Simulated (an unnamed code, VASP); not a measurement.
## ZrO2: VASP beside the unnamed code

Aim: how closely do two programs agree when they are given the same cell, functional and k mesh? Of the first pair: The structure shown is frame 350 of the unnamed code's trajectory.

Main program and level: unnamed code; plane waves, with VASP 6.6.1 beside it; PBE.

## (1) The structure

The cell holds 126 atoms: 84 O and 42 Zr. Cell: a = 12.353 Å, b = 12.353 Å, c = 12.353 Å, α = 90.0°, β = 90.0°, γ = 90.0°. As first built, before any earlier steps moved the atoms or strained the cell (in the runner's words): 126 atoms (84 O, 42 Zr) placed at random at 4.46 g/cm^3, melted at 4500 K for 20 ps at fixed volume with the Morse and Coulomb pair potential with partial charges (Pedone, Malavasi, Menziani, Cormack and Segre, J. Phys. Chem. B 110, 11780 (2006)). Snapshot at the end of a hold of 20 ps at 3073 K and zero pressure.

## (2) the unnamed code: dynamics, PBE

The unnamed code runs on its default PAW (the set named soft_2) files.

One frame of this run of dynamics is then solved in both programs, so the motion causes no difference.

File input.yaml:

```yaml
crystal:
  lattice:
    - [12.35307, 0.0, 0.0]
    - [0.0, 12.35307, 0.0]
    - [0.0, 0.0, 12.35307]
  atoms:
    - { symbol: O, position: [0.84091, 0.57185, 0.44434] }
    - { symbol: O, position: [0.90248, 0.50502, 0.22006] }
    - { symbol: O, position: [0.15954, 0.27893, 0.82647] }
    - { symbol: O, position: [0.60843, 0.66481, 0.34638] }
    - { symbol: O, position: [0.14751, 0.16899, 0.44585] }
    - { symbol: O, position: [0.30682, 0.51526, 0.74073] }
    - { symbol: O, position: [0.13661, 0.41242, 0.58152] }
    - { symbol: O, position: [0.30657, 0.25304, 0.34279] }
    - { symbol: O, position: [0.5649, 0.46638, 0.57607] }
    - { symbol: O, position: [0.67233, 0.28937, 0.89456] }
    - { symbol: O, position: [0.69945, 0.16843, 0.68581] }
    - { symbol: O, position: [0.84846, 0.23439, 0.04432] }
    - { symbol: O, position: [0.35481, 0.88945, 0.06965] }
    - { symbol: O, position: [0.14434, 0.59839, 0.23269] }
    - { symbol: O, position: [0.51222, 0.32283, 0.4075] }
    - { symbol: O, position: [0.49179, 0.87604, 0.63214] }
    - { symbol: O, position: [0.42862, 0.95683, 0.87915] }
    - { symbol: O, position: [0.21508, 0.92415, 0.29684] }
    - { symbol: O, position: [0.98248, 0.76442, 0.51161] }
    - { symbol: O, position: [0.89756, 0.38139, 0.59536] }
    - { symbol: O, position: [0.48946, 0.33561, 0.7591] }
    - { symbol: O, position: [0.90602, 0.25264, 0.27841] }
    - { symbol: O, position: [0.59996, 0.88623, 0.25608] }
    - { symbol: O, position: [0.7026, 0.05565, 0.99551] }
    - { symbol: O, position: [0.28714, 0.18764, 0.66767] }
    - { symbol: O, position: [0.09194, 0.32352, 0.23042] }
    - { symbol: O, position: [0.63991, 0.70055, 0.83088] }
    - { symbol: O, position: [0.51446, 0.17919, 0.59818] }
    - { symbol: O, position: [0.96022, 0.67299, 0.9857] }
    - { symbol: O, position: [0.81174, 0.44044, 0.06031] }
[... 90 atom lines left out ...]
    - { symbol: Zr, position: [0.01495, 0.21032, 0.85562] }
    - { symbol: Zr, position: [0.04225, 0.53497, 0.89301] }
    - { symbol: Zr, position: [0.33597, 0.54758, 0.21309] }
    - { symbol: Zr, position: [0.60026, 0.05862, 0.27326] }
    - { symbol: Zr, position: [0.62934, 0.03201, 0.59409] }
    - { symbol: Zr, position: [0.21539, 0.76446, 0.15812] }
kpoints:
  mp_grid: { grid: [1, 1, 1] }
hamiltonian:
  xc: pbe
scf:
  occupations: { method: fermi_dirac, width: 0.265 }
output:
  forces: true
md:
  timestep: 1.0
  n_steps: 1050
  ensemble: nvt_nose_hoover
  temperature: 600
  initial_velocities: maxwell_boltzmann
  seed: 6562
```

Command:

```console
$ dft run input.yaml --threads 6 --pin off --max-ram 76800MiB --backend cuda --events-out ev --progress --plain --runs-dir out
```

Numbers of over 12 decimals in the logs are rounded to 6 here.

What it wrote:

```text
Warning: md: disabling space-group detection — thermal motion breaks the input geometry's symmetry, so no spatial operation reduces the k-mesh or symmetrises the density; time reversal is kept, so that k and −k are solved as one point where they differ and the mesh holds both, and exact exchange and, on two spinor components, a DFT+U term hold to it where the run has them: on two components no moment then forms, and  [...]
band count auto-derived: 673 (N_el = 1008.0; filled up to band 504; 630 by the electrons, moments and atoms)
Engine: dft, x86_64-unknown-linux-gnu
Pseudopotentials: kind: paw
Pseudopotential: O, paw, valence charge 6, recommended cutoff 420 eV (normal), O.paw
Pseudopotential: Zr, paw, valence charge 12, recommended cutoff 420 eV (normal), Zr.paw
Functional definition: PBE
  parameter kappa = 0.804
  parameter beta = 0.066725
  exchange = pbe_x(kappa = kappa, mu = beta*pi^2/3)
  correlation = pbe_c(beta = beta)
device memory: the entry about to start is reckoned to put 5.4 GiB on a device that reports 64.5 GiB free
GPU FFT provider: cuFFT
GPU libraries: cuBLAS 13.8.2, cuFFT 12.4.0, cuSOLVER 12.3.4
Crystal: 126 atoms, lattice volume = 1885.058 Å³
Basis set: ecut = 420 eV, 37073 PW (Γ), exchange–correlation on 180×180×180 points (8 copies of the dense FFT grid, shifted against one another)
Bands: 673, of which v1, the nominal top of the filled ones, is band 504 counted from 1 (503 counted from 0)
Symmetry: 1 space group operations
k-points: 1
Non-local potential: O, projectors of the file, l = 0: 2, l = 1: 2, l = 2: 1
Non-local potential: Zr, projectors of the file, l = 0: 3, l = 1: 2, l = 2: 2, l = 3: 2
PAW form: soft (Blöchl's): semilocal exchange-correlation on the pseudo side does not see the compensation charge
PAW one-centre angular grid: O, 110 points (default); XC on 64 Gauss nodes
PAW one-centre angular grid: Zr, 590 points (default); XC on 64 Gauss nodes
Initial density: superposition of atomic densities (neutral atoms: chi_scale 0, normalization atom), corrected by the library's trained network
Initial wavefunctions: pseudopotential atomic-orbital guess
GPU buffer pool allocated for 729000 grid points (all kernels)
GPU transforms: local potential and band sums: pruned to the plane-wave sphere, on 81×81×81
Functional: x = pbe(κ = 0.804, μ = 0.219515), c = pbe(β = 0.066725)
SCF iter   1: F=—  HF=-223542.684016 eV  |F-HF|=—  |Δ(HF+E_count)|=         —  Δρ=6.22e-3  dr2=1.11e0  ethr=1.77e-3  ⟨swp⟩=5.0  Hψ=2397  notcnv=0
preconditioner: auto → LDOS  [insulator: Δε(μ)=0.789 eV  Ē_g=10.439 eV  σ=0.265 eV  W_gap=0.63  n_scr=460 (ndim 8)  ℏωp=22.2 eV  f_vac=0.101  D(μ)=5.81/eV (n_scr^D=18)  ε∞_Penn≈5.5  β→1.0]
SCF iter   2: F=—  HF=-223543.103970 eV  |F-HF|=—  |Δ(HF+E_count)|=   4.20e-1  Δρ=9.71e-3  dr2=2.76e0  ethr=1.10e-4  ⟨swp⟩=2.0  Hψ=1089  notcnv=0
SCF iter   3: F=—  HF=-223542.722899 eV  |F-HF|=—  |Δ(HF+E_count)|=   3.81e-1  Δρ=5.78e-3  dr2=7.45e-1  ethr=1.10e-4  ⟨swp⟩=2.0  Hψ=1068  notcnv=0
SCF iter   4: F=—  HF=-223542.589843 eV  |F-HF|=—  |Δ(HF+E_count)|=   1.33e-1  Δρ=1.06e-3  dr2=3.45e-2  ethr=7.39e-5  ⟨swp⟩=2.0  Hψ=1044  notcnv=0
SCF iter   5: F=—  HF=-223542.585231 eV  |F-HF|=—  |Δ(HF+E_count)|=   4.61e-3  Δρ=3.28e-4  dr2=2.24e-3  ethr=3.42e-6  ⟨swp⟩=2.0  Hψ=925  notcnv=0
SCF iter   6: F=—  HF=-223542.583334 eV  |F-HF|=—  |Δ(HF+E_count)|=   1.90e-3  Δρ=1.42e-4  dr2=3.48e-4  ethr=2.23e-7  ⟨swp⟩=2.0  Hψ=977  notcnv=0
SCF iter   7: F=—  HF=-223542.583412 eV  |F-HF|=—  |Δ(HF+E_count)|=   7.80e-5  Δρ=6.18e-5  dr2=5.43e-5  ethr=3.45e-8  ⟨swp⟩=2.0  Hψ=978  notcnv=0
SCF iter   8: F=—  HF=-223542.590016 eV  |F-HF|=—  |Δ(HF+E_count)|=   6.60e-3  Δρ=3.44e-5  dr2=2.08e-5  ethr=5.39e-9  ⟨swp⟩=2.0  Hψ=1178  notcnv=0
SCF iter   9: F=—  HF=-223542.590021 eV  |F-HF|=—  |Δ(HF+E_count)|=   5.04e-6  Δρ=1.54e-5  dr2=4.12e-6  ethr=2.06e-9  ⟨swp⟩=2.0  Hψ=955  notcnv=0
SCF iter  10: F=—  HF=-223542.590022 eV  |F-HF|=—  |Δ(HF+E_count)|=   4.15e-7  Δρ=8.85e-6  dr2=1.37e-6  ethr=4.08e-10  ⟨swp⟩=2.0  Hψ=986  notcnv=0
SCF iter  11: F=—  HF=-223542.590022 eV  |F-HF|=—  |Δ(HF+E_count)|=   4.18e-8  Δρ=4.32e-6  dr2=2.41e-7  ethr=1.36e-10  ⟨swp⟩=2.0  Hψ=930  notcnv=0
SCF iter  12: F=-223542.590022 eV  HF=-223542.590022 eV  |F-HF|=5.44e-9  |Δ(HF+E_count)|=   1.26e-7  Δρ=1.83e-6  dr2=4.10e-8  ethr=9.92e-12  ⟨swp⟩=4.0  Hψ=1687  notcnv=0
SCF 1 converged in 12 iterations: F = -223542.590022 eV  dr2 = 4.10e-8
[...]
SCF iter   4: F=—  HF=-223571.389740 eV  |F-HF|=—  |Δ(HF+E_count)|=   4.16e-3  Δρ=7.82e-5  dr2=1.15e-4  ethr=1.72e-7  ⟨swp⟩=2.0  Hψ=979  notcnv=0
SCF iter   5: F=—  HF=-223571.396489 eV  |F-HF|=—  |Δ(HF+E_count)|=   6.75e-3  Δρ=3.66e-5  dr2=2.56e-5  ethr=1.14e-8  ⟨swp⟩=2.0  Hψ=936  notcnv=0
SCF iter   6: F=—  HF=-223571.396447 eV  |F-HF|=—  |Δ(HF+E_count)|=   4.12e-5  Δρ=1.60e-5  dr2=4.71e-6  ethr=2.54e-9  ⟨swp⟩=2.0  Hψ=1177  notcnv=0
SCF iter   7: F=—  HF=-223571.396450 eV  |F-HF|=—  |Δ(HF+E_count)|=   2.05e-6  Δρ=6.82e-6  dr2=9.78e-7  ethr=4.67e-10  ⟨swp⟩=2.0  Hψ=929  notcnv=0
SCF iter   8: F=—  HF=-223571.396450 eV  |F-HF|=—  |Δ(HF+E_count)|=   4.04e-7  Δρ=3.61e-6  dr2=2.61e-7  ethr=9.71e-11  ⟨swp⟩=3.0  Hψ=1010  notcnv=0
SCF iter   9: F=-223571.396450 eV  HF=-223571.396450 eV  |F-HF|=2.79e-8  |Δ(HF+E_count)|=   7.95e-8  Δρ=1.01e-6  dr2=2.25e-8  ethr=9.92e-12  ⟨swp⟩=4.0  Hψ=1924  notcnv=0
SCF 1051 converged in 9 iterations: F = -223571.396450 eV  dr2 = 2.25e-8
md step  1050: t =  1050.00 fs  T =   585.4 K  F+E_penalty+E_count = -223571.39645003 eV  E_kin = 9.459365 eV  conserved = -223532.92227686 eV  (9 SCF iters)
SCF converged after 9 iterations
Free energy (F): -223571.396450 eV
Harris-Foulkes:  -223571.396450 eV  (|F-HF|=2.79e-8)
Internal energy: -223571.125703 eV  (E = F + TS)
E sigma→0 (E₀):  -223571.261076 eV
Entropy (-TS):   -0.270747 eV (-2.149 meV/atom)
Fermi energy:    8.767862 eV
--- Per-component energies (eV) ---
  E_band       = -7295.113577
  E_kinetic    = 28719.058786
  E_local      = -77666.682325  (includes V_loc(G=0)·N_el)
  E_nonlocal   = 7223.833557
  E_hartree    = 28350.568070
  E_xc         = -13031.737006
  E_vxc        = -15978.586336  (∫ρ·V_xc dr)
  E_paw        = -137287.525351  (= ΣΔE_a)
  E_vpaw       = -6294.079829  (= ΣTr[D̂ρ^β])
  E_aug_tail   = 0.206917  (compensation charges beyond the density's cutoff)
  E_ewald      = -59878.848349
  E_smearing   = -0.270747  (= −TS)
  E_closure    = -0.000000  (closes the sum)
  Σ components = -223571.396450   (vs F -223571.396450, Δ=0.00e0)
--- Forces (eV/Å), atoms counted from 1 ---
  atom   1  O      0.83659859    -0.66024623    -0.71977540
  atom   2  O      0.40117227     0.41721682     0.19066552
  atom   3  O      0.56279764     0.49359905     0.44089691
  atom   4  O      0.75755987     0.00576065    -0.47775027
  atom   5  O     -0.71295799     0.34281879    -0.72806239
  atom   6  O      0.27844679    -1.06889599    -0.09186033
  atom   7  O     -0.87429971    -0.99673073     1.22383873
  atom   8  O     -1.15182843    -0.02302587    -0.70753884
  atom   9  O     -1.18265410    -1.15117875     0.23203126
  atom  10  O      0.29951833    -0.98028631    -0.27553724
  atom  11  O      0.14109255    -0.37167678     0.12764488
  atom  12  O     -0.53099063    -0.53361341     0.11976021
  atom  13  O      0.88392357     0.52900515     0.53210640
  atom  14  O      1.86308990     0.27508155    -0.87753181
  atom  15  O      1.95568837    -0.01464690     2.55988410
  atom  16  O      0.14493790    -0.94228560    -0.13061510
  atom  17  O     -0.42448686     1.83597598     0.39514816
  atom  18  O     -1.44896524    -1.28047484    -0.04266278
  atom  19  O     -0.23695187    -0.02752505     0.24710170
  atom  20  O     -0.90201370     0.49054206    -0.67352925
  atom  21  O      0.23808751     0.65374250    -1.08551577
  atom  22  O     -0.34249365    -1.21878558    -0.63742537
  atom  23  O     -0.14399991     0.00784434     0.04726695
  atom  24  O     -1.07132989     0.34413499    -0.82933494
[...]
atom 119  Zr     0.11423173     1.16700382     0.05319921
  atom 120  Zr     1.28388514    -2.34067338     0.14191072
  atom 121  Zr     0.35462331     0.13518841    -2.35167766
  atom 122  Zr     1.63852785    -0.63159577    -1.22603187
  atom 123  Zr     0.40469931    -2.66615513    -0.54279837
  atom 124  Zr     0.27430619    -0.58633077     0.68892258
  atom 125  Zr    -0.79839448    -0.16993500     1.45972114
  atom 126  Zr     0.20339124    -1.98760301    -1.79593711
  max |Σ_I F_I| component: 2.74e-5 eV/Å
--- MD trajectory: 1050 steps, t = 0.0 → 1050.0 fs ---
  final state: T = 585.4 K   F+E_penalty+E_count = -223571.39645003 eV   E_kin = 9.459365 eV
  conserved energy: peak-to-peak 3.146e-2 eV (2.497e-4 eV/atom) over 1050.0 fs
```

Elapsed: 12 min, on 1 × NVIDIA H100 80GB HBM3 with 6 threads of AMD EPYC 7R13 (Zen 3), shared host; peak memory 1.4 GiB.

## (3) VASP: single point, PBE, pair 1

The same cell, functional, mesh and smearing now go to VASP, with its own data sets.

Lines of VASP's logs that name or quote its potential files are left out.

File INCAR:

```
SYSTEM = ZrO2
PREC = Accurate
ENCUT = 520
EDIFF = 1E-06
NELM = 120
ISMEAR = -1
SIGMA = 0.265
LREAL = Auto
ALGO = Normal
GGA = PE
NBANDS = 592
LASPH = .TRUE.
LORBIT = 11
LWAVE = .FALSE.
LCHARG = .FALSE.
ISIF = 2
GGA_COMPAT = .FALSE.
EFERMI = MIDGAP
NCORE = 4
```

File POSCAR:

```
ZrO2
1.0
   12.3530700000      0.0000000000      0.0000000000
    0.0000000000     12.3530700000      0.0000000000
    0.0000000000      0.0000000000     12.3530700000
O Zr
84 42
Direct
    0.7590258940      0.5367086886      0.4262017458
    0.9240941725      0.4829163924      0.1896046894
    0.1604702313      0.3139057740      0.8161614886
    0.5912376438      0.6441070924      0.3467720979
    0.0931995043      0.2217910204      0.4633908818
    0.3227375867      0.5247359563      0.7176029926
    0.1822380995      0.4146256760      0.5597636863
    0.2945502616      0.2577254075      0.3564619969
    0.5740273470      0.5097275414      0.5975032927
    0.6517489175      0.2956431073      0.9346178723
    0.6858618951      0.2031235960      0.7217719968
    0.8647566961      0.3080772634      0.0165383990
    0.3275380128      0.8825255584      0.0418357542
    0.1536783974      0.6171421355      0.1718034464
    0.5398900840      0.3388469425      0.4359483108
    0.4903801241      0.9308779113      0.6334619653
    0.4289379077      0.9524191152      0.8802346299
    0.2167072639      0.9608947411      0.3255304147
    0.9958253293      0.8239085507      0.5409991201
    0.9581100083      0.3555310542      0.6075250930
    0.4779621584      0.3187142953      0.7743419247
    0.8578272446      0.3090405867      0.3584614999
    0.5961271166      0.8576248657      0.2771699667
    0.7752971529      0.0968908943      0.9937610651
    0.2879122356      0.2136553909      0.6316810315
    0.0572489268      0.3191433385      0.2839375151
    0.6341338631      0.7823480317      0.8906935685
    0.5206883795      0.1866094825      0.6040360817
    0.9781859894      0.6712987136      0.9794002624
    0.7443169997      0.5163169965      0.0118513050
[... 90 atom lines left out ...]
    0.0069456419      0.2654886599      0.8743818338
    0.0263254397      0.5423348204      0.9005453705
    0.3277484868      0.5345391874      0.2166748832
    0.5957142637      0.0483685432      0.2855322604
    0.6055255900      0.0507404232      0.6226549352
    0.2487640724      0.7528007208      0.0941952082
```

File KPOINTS:

```
Automatic mesh
0
Gamma
1 1 1
0 0 0
```

The projector-augmented-wave data sets are O and Zr_sv (PBE family, release 64).

Command:

```console
$ mpirun -np 16 vasp_gam
```

What it wrote:

```text
[banner, memory and clock lines left out]
running   16 mpi-ranks, on    1 nodes
[...]
LDA part: xc-table for (Slater+PW92), standard interpolation
 POSCAR, INCAR and KPOINTS ok, starting setup
[...]
entering main loop
       N       E                     dE             d eps       ncg     rms          rms(c)
DAV:   1     0.138406600749E+05    0.13841E+05   -0.62853E+05  1184   0.179E+03
DAV:   2     0.834681109814E+02   -0.13757E+05   -0.13319E+05  1400   0.527E+02
DAV:   3    -0.132931592301E+04   -0.14128E+04   -0.14062E+04  1472   0.164E+02
DAV:   4    -0.142727280790E+04   -0.97957E+02   -0.97831E+02  2056   0.365E+01
[...]
DAV:  18    -0.116941707710E+04   -0.63342E-05   -0.17869E-05  1304   0.631E-03    0.470E-03
DAV:  19    -0.116941707875E+04   -0.16554E-05   -0.35385E-06   984   0.288E-03    0.243E-03
DAV:  20    -0.116941707939E+04   -0.63886E-06   -0.14791E-06   800   0.157E-03
   1 F= -.11694171E+04 E0= -.11693111E+04  d E =-.211981E+00
```

From OUTCAR (step 3):

```text
  FREE ENERGIE OF THE ION-ELECTRON SYSTEM (eV)
  ---------------------------------------------------
  free  energy   TOTEN  =     -1169.4170793909 eV

  energy  without entropy=    -1169.2050984662  energy(sigma->0) =    -1169.31108893
```

The run ends at a pressure of -3.48 GPa, with forces up to 3.2 eV/Å.

## (4) Differences

Known differences besides the potentials themselves: the cutoff is 420 eV in the unnamed code and 520 eV in VASP (PREC = Accurate, projectors in real space). Total energies have different zeros and are not compared.

Forces on 9 of the 126 atoms, those with the largest forces and the largest differences (eV/Å; atoms numbered as in POSCAR):

```
 atom         unnamed x, y, z            VASP x, y, z
  O24    0.363, -1.887, 1.843    0.395, -1.899, 1.882
  O35     1.523, 0.635, 2.360     1.587, 0.669, 2.403
  O64    -2.007, 1.821, 0.022    -2.086, 1.863, 0.047
  O79   0.225, -0.289, -0.841   0.234, -0.413, -0.854
 Zr88    2.635, -0.489, 1.274    2.685, -0.557, 1.262
 Zr96  -1.661, -0.601, -1.866  -1.756, -0.612, -1.846
Zr105   -0.871, -2.157, 0.810   -0.865, -2.191, 0.921
Zr112   1.459, -2.689, -0.539   1.514, -2.743, -0.554
Zr118   -1.068, -0.950, 2.559   -1.135, -1.007, 2.580
```

The forces differ by 28 meV/Å r.m.s., which is 3.3 % of the r.m.s. force of 0.861 eV/Å (both taken over all components).

## (5) the unnamed code: dynamics, PBE

One frame of this run of dynamics is then solved in both programs, so the motion causes no difference.

The structure compared here is frame 700 of the unnamed code's trajectory.

This is the run of step 2 again, met here at its other cell.

## (6) VASP: single point, PBE, pair 2

The same cell, functional, mesh and smearing now go to VASP, with its own data sets.

INCAR is that of step 3.

File POSCAR:

```
ZrO2
1.0
   12.3530700000      0.0000000000      0.0000000000
    0.0000000000     12.3530700000      0.0000000000
    0.0000000000      0.0000000000     12.3530700000
O Zr
84 42
Direct
    0.7632191836      0.5060361513      0.4093152552
    0.9565557388      0.4786583416      0.1886332709
    0.1738919961      0.2848279820      0.7889698674
    0.6418485445      0.6737515452      0.3500020643
    0.1010194227      0.1966150924      0.4764321744
    0.3561786665      0.5450305066      0.7084635641
    0.1850309275      0.4542190727      0.5662559995
    0.2795823225      0.2488288336      0.3512082422
    0.6196273477      0.4924524835      0.5929214357
    0.6470132526      0.2746442787      0.9459106117
    0.6471265847      0.1832095180      0.7215048567
    0.8898678628      0.2956916783      0.0145631815
    0.3408788261      0.8778546548      0.0466280852
    0.1809266846      0.6167454730      0.1752924577
    0.5509561591      0.3593276813      0.3909878273
    0.4557733422      0.9525648280      0.6499356031
    0.3916516299      0.9734827051      0.8676952369
    0.2314809193      0.9751503068      0.3641766783
    0.9783397973      0.7109325860      0.5303863736
    0.9912029965      0.3979658498      0.5011790591
    0.4711541342      0.3236199584      0.7773371316
    0.8532777682      0.2779794820      0.3372764827
    0.5769254121      0.8692333161      0.2858074956
    0.7375494513      0.0456971425      0.0033862028
    0.2957402492      0.2610525157      0.6101155421
    0.0782153748      0.3027020813      0.2794366097
    0.6207444789      0.8318418013      0.9257617742
    0.5304511348      0.2106035180      0.5750311461
    0.9845892560      0.6533679482      0.9570495432
    0.7853756192      0.5063761478      0.0024366413
[... 90 atom lines left out ...]
    0.9995547665      0.2583406392      0.8688528439
    0.0347524947      0.5342477619      0.8718966216
    0.3361593515      0.5234326366      0.2087416326
    0.5877324422      0.0396662530      0.2771375860
    0.5879429162      0.0487571106      0.6152559647
    0.2677714932      0.7436855778      0.0961947111
```

KPOINTS is that of step 3.

Command:

```console
$ mpirun -np 16 vasp_gam
```

What it wrote:

```text
[... set-up lines as in an earlier step ...]
 entering main loop
       N       E                     dE             d eps       ncg     rms          rms(c)
DAV:   1     0.139039747264E+05    0.13904E+05   -0.62870E+05  1184   0.179E+03
DAV:   2     0.702652851621E+02   -0.13834E+05   -0.13404E+05  1416   0.528E+02
DAV:   3    -0.132761080197E+04   -0.13979E+04   -0.13911E+04  1472   0.164E+02
DAV:   4    -0.142804356905E+04   -0.10043E+03   -0.10032E+03  2104   0.366E+01
[...]
DAV:  18    -0.117177705502E+04   -0.40333E-05   -0.15946E-05  1256   0.571E-03    0.539E-03
DAV:  19    -0.117177705609E+04   -0.10734E-05   -0.49178E-06  1088   0.314E-03    0.286E-03
DAV:  20    -0.117177705678E+04   -0.68352E-06   -0.11896E-06   808   0.158E-03
   1 F= -.11717771E+04 E0= -.11716800E+04  d E =-.194202E+00
```

(Continued in part 2 of 2.)

[Lines on the potential files, build, host, timing and source positions are cut from VASP's logs without a mark.]

[Logs are printed without paths, hosts, clocks, repeated set-up lines and the standing remarks that a program may print on its own settings, such as how far it seeks lower states.]

[Hosts, paths, dates, database ids (printed as entryN), source tags and the programs' standing remarks are cut or masked in the printed files.]

[VASP runs that did not converge can be left out without a line of their own.]
